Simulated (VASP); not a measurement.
# SiC (Moissanite): exact exchange and RPA correlation, part 7 of 7

Aim: total energies of SiC (Moissanite) from exact exchange and RPA correlation, beside cheaper functionals. The scan starts from a database cell, scaled to the smallest volume of the series. The cell is of the wurtzite type, one of the forms listed for this formula. The start is a cell from a database of measured crystal structures.

VASP 6.6.1, plane waves and PAW; the level of theory is named at each step.

So far. Step 33 (RPA correlation, volume ratio 1.06): Extrapolated by the program to an infinite response cutoff, the correlation energy is -6.5814 eV an atom, -10 meV against the point before. With exact exchange the total is -19.0535 eV an atom. Step 34 (Comparison: r2SCAN, volume ratio 1.06): Its energy is -29.6418 eV an atom, on a zero of its own.

### 35. Orbitals for comparison: HSE06, volume ratio 1.06 (continued)

Level of this step: LDA; plane waves and PAW (Si_GW, C_GW) (VASP).

Parts of OUTCAR (step 35):

```text
  Total       -4.0400068     -4.0400068     -4.6323677      0.0000000      0.0000000     -0.0000000
  in kB     -147.6264492   -147.6264492   -169.2719900      0.0000000      0.0000000     -0.0000000
  external PRESSURE =    -154.8416295 kB  Pullay stress =       0.0000000 kB

 POSITION                                       TOTAL-FORCE (eV/Angst)
 -----------------------------------------------------------------------------------
      1.56816      0.90538      2.57350        -0.000000     -0.000000      0.648462
     -0.00000      1.81076      0.00000         0.000000      0.000000      0.648462
      1.56816      0.90538      4.55510        -0.000000      0.000000     -0.648462
     -0.00000      1.81076      1.98160         0.000000      0.000000     -0.648462
 -----------------------------------------------------------------------------------
    total drift:                               -0.000000      0.000000      0.000012

  FREE ENERGIE OF THE ION-ELECTRON SYSTEM (eV)
  ---------------------------------------------------
  free  energy   TOTEN  =       -33.0851036223 eV

  energy  without entropy=      -33.0851036223  energy(sigma->0) =      -33.08510362

[... 2 parts as in an earlier step ...]

[... 1 further part left out ...]
[key lines of the parts left out:]
E-fermi :   7.6736
```

The run ends at a pressure of -15.48 GPa, with forces up to 0.65 eV/Å.

### 36. Comparison: HSE06, volume ratio 1.06

This step: HSE06; plane waves and PAW (Si_GW, C_GW) (VASP 6.6.1).

The comparison at this point.

The input, INCAR:

```
SYSTEM = SiC
PREC = Accurate
ENCUT = 460
EDIFF = 1E-06
NELM = 100
ISMEAR = 0
SIGMA = 0.05
LREAL = .FALSE.
ALGO = Normal
LHFCALC = .TRUE.
AEXX = 0.25
GGA = PE
HFSCREEN = 0.2
LASPH = .TRUE.
NBANDS = 14
PRECFOCK = Fast
LWAVE = .FALSE.
LCHARG = .FALSE.
KPAR = 4
```

The input, POSCAR:

```
SiC
1.0
    3.1363290418      0.0000000000      0.0000000000
   -1.5681645209      2.7161406248      0.0000000000
    0.0000000000      0.0000000000      5.1470055276
Si C
2 2
Direct
    0.6666666667      0.3333333333      0.5000000000
    0.3333333333      0.6666666667      0.0000000000
    0.6666666667      0.3333333333      0.8850000000
    0.3333333333      0.6666666667      0.3850000000
```

The input, KPOINTS:

```
Automatic mesh
0
Gamma
6 6 3
0 0 0
```

Potentials, in the order of the species: Si_GW and C_GW (LDA family, release 64).

The WAVECAR or CHGCAR of an earlier step is read.

On the command line:

```console
$ mpirun -np 4 vasp_std
```

The program printed:

```text
[... set-up lines as in an earlier step ...]
 entering main loop
       N       E                     dE             d eps       ncg     rms          rms(c)
DAV:   1    -0.347380217629E+02   -0.34738E+02   -0.10325E+00   464   0.135E+01    0.605E-01
DAV:   2    -0.347454877722E+02   -0.74660E-02   -0.43796E-02   536   0.181E+00    0.419E-01
DAV:   3    -0.347418773785E+02    0.36104E-02   -0.35911E-03   652   0.548E-01    0.249E-01
DAV:   4    -0.347410077386E+02    0.86964E-03   -0.80390E-04   630   0.220E-01    0.152E-01
[...]
DAV:   8    -0.347405940528E+02    0.97981E-05   -0.35848E-06   548   0.241E-02    0.175E-02
DAV:   9    -0.347405909692E+02    0.30836E-05   -0.83849E-07   364   0.128E-02    0.104E-02
DAV:  10    -0.347405900970E+02    0.87214E-06   -0.76915E-07   316   0.836E-03
   1 F= -.34740590E+02 E0= -.34740590E+02  d E =-.362022E-11
```

Elapsed: 2 min, on 4 MPI ranks of Intel Xeon Platinum 8259CL at 2.50GHz (Skylake/Cascade Lake), shared host; peak memory 0.99 GiB.

Parts of OUTCAR (step 36):

```text
 POSITION                                       TOTAL-FORCE (eV/Angst)
 -----------------------------------------------------------------------------------
      1.56816      0.90538      2.57350        -0.000000     -0.000000      0.685212
     -0.00000      1.81076      0.00000        -0.000000      0.000000      0.685212
      1.56816      0.90538      4.55510        -0.000000      0.000000     -0.685212
     -0.00000      1.81076      1.98160         0.000000      0.000000     -0.685212
 -----------------------------------------------------------------------------------
    total drift:                                0.000000      0.000000     -0.000309

  FREE ENERGIE OF THE ION-ELECTRON SYSTEM (eV)
  ---------------------------------------------------
  free  energy   TOTEN  =       -34.7405900970 eV

  energy  without entropy=      -34.7405900970  energy(sigma->0) =      -34.74059010

[... 2 parts as in an earlier step ...]

[... 1 further part left out ...]
[key lines of the parts left out:]
E-fermi :   7.2750
```

Its energy is -8.6851 eV an atom, on a zero of its own.

### 37. Summary

This step: exact exchange and RPA correlation on LDA orbitals, beside r2SCAN, beside HSE06; plane waves and PAW (VASP 6.6.1).

No new run; the numbers come from the runs before.

This step gave:

* equilibrium volume, EXX+RPA: 10.44 Å³/atom
* bulk modulus: 222.0 GPa

The energy above the lowest point by volume; values in meV/atom:

```
volume (Å³/atom)   LDA   EXX  EXX+RPA  r2SCAN  HSE06
           9.514  34.9  53.3     65.3    50.9   46.1
           9.927  4.64  11.1     18.3    11.0   8.88
          10.238     0     0     2.00       0      0
          10.548  8.67  4.13        0    2.86   5.04
          10.961  37.6  29.8     15.8    24.9   30.1
```

Cost is wall time times ranks on a shared host; the EXX and RPA rows hold the orbitals run too, the hybrid row not its starting run, and runs of a few seconds are mostly start-up. Fits of the equation of state:

| level | V0 (Å³/atom) | B0 (GPa) | fit error (meV/atom) | minimum inside the series | cost a point (core minutes) |
| --- | --- | --- | --- | --- | --- |
| LDA | 10.18 | 229.2 | 0.02032 | yes | 0.2 |
| EXX | 10.3 | 251.9 | 0.01652 | yes | 2.45 |
| EXX+RPA | 10.44 | 222 | 0.04899 | yes | 51.15 |
| r2SCAN | 10.32 | 227.5 | 0.01864 | yes | 0.76 |
| HSE06 | 10.27 | 233 | 0.008897 | yes | 7.31 |

### 38. Results

```
LDA     : V0 10.18 Å³/atom, B0 229 GPa
EXX     : V0 10.30 Å³/atom, B0 252 GPa
EXX+RPA : V0 10.44 Å³/atom, B0 222 GPa
r2SCAN  : V0 10.32 Å³/atom, B0 227 GPa
HSE06   : V0 10.27 Å³/atom, B0 233 GPa
```

**Reading.** Exact exchange with RPA correlation puts the minimum at 10.44 Å³ an atom, with a bulk modulus of 222 GPa. LDA puts the volume 2.5 % below EXX+RPA, at roughly 1/256 of its cost. r2SCAN puts the volume 1.1 % below EXX+RPA, at roughly 1/67 of its cost. HSE06 puts the volume 1.6 % below EXX+RPA, at roughly 1/7 of its cost. Correlation widens the exact-exchange volume by 1.4 %. Exact exchange and correlation are taken on one coarse mesh and aren't self-consistent; the correlation energy is extrapolated in the response cutoff by the program, which at the first volume adds -427 meV an atom to the value at the highest cutoff and varies with the volume; a small fit error says nothing about that part. NBANDS follows the largest plane-wave count of any k point, which rises in steps with the volume. The cheaper functionals share the mesh, and the fits are third-order Birch-Murnaghan curves. The printed pressures lie 0.9 GPa under the slope of the LDA energy curve, so ENCUT isn't converged for this cell and volumes and moduli carry an error from it. The atoms weren't relaxed and carry forces of up to 0.87 eV/Å at LDA in the first static run, so the numbers belong to the given coordinates, and a relaxation would change them. Not tabulated here, as repeats of values shown or as unfit to read for their mesh, reference level or band range: eps2 curves (empty bands); eps1 curves and static values (empty bands); gaps (empty bands).

[Lines on the potential files, build, host, timing and source positions are cut from VASP's logs without a mark.]

[Logs are printed without paths, hosts, clocks, repeated set-up lines and the standing remarks that a program may print on its own settings, such as how far it seeks lower states.]

[Hosts, paths, dates, database ids (printed as entryN), source tags and the programs' standing remarks are cut or masked in the printed files.]

[Pressures printed for these runs are not shown converged in the cutoff: they can be off by several GPa and have the wrong sign.]
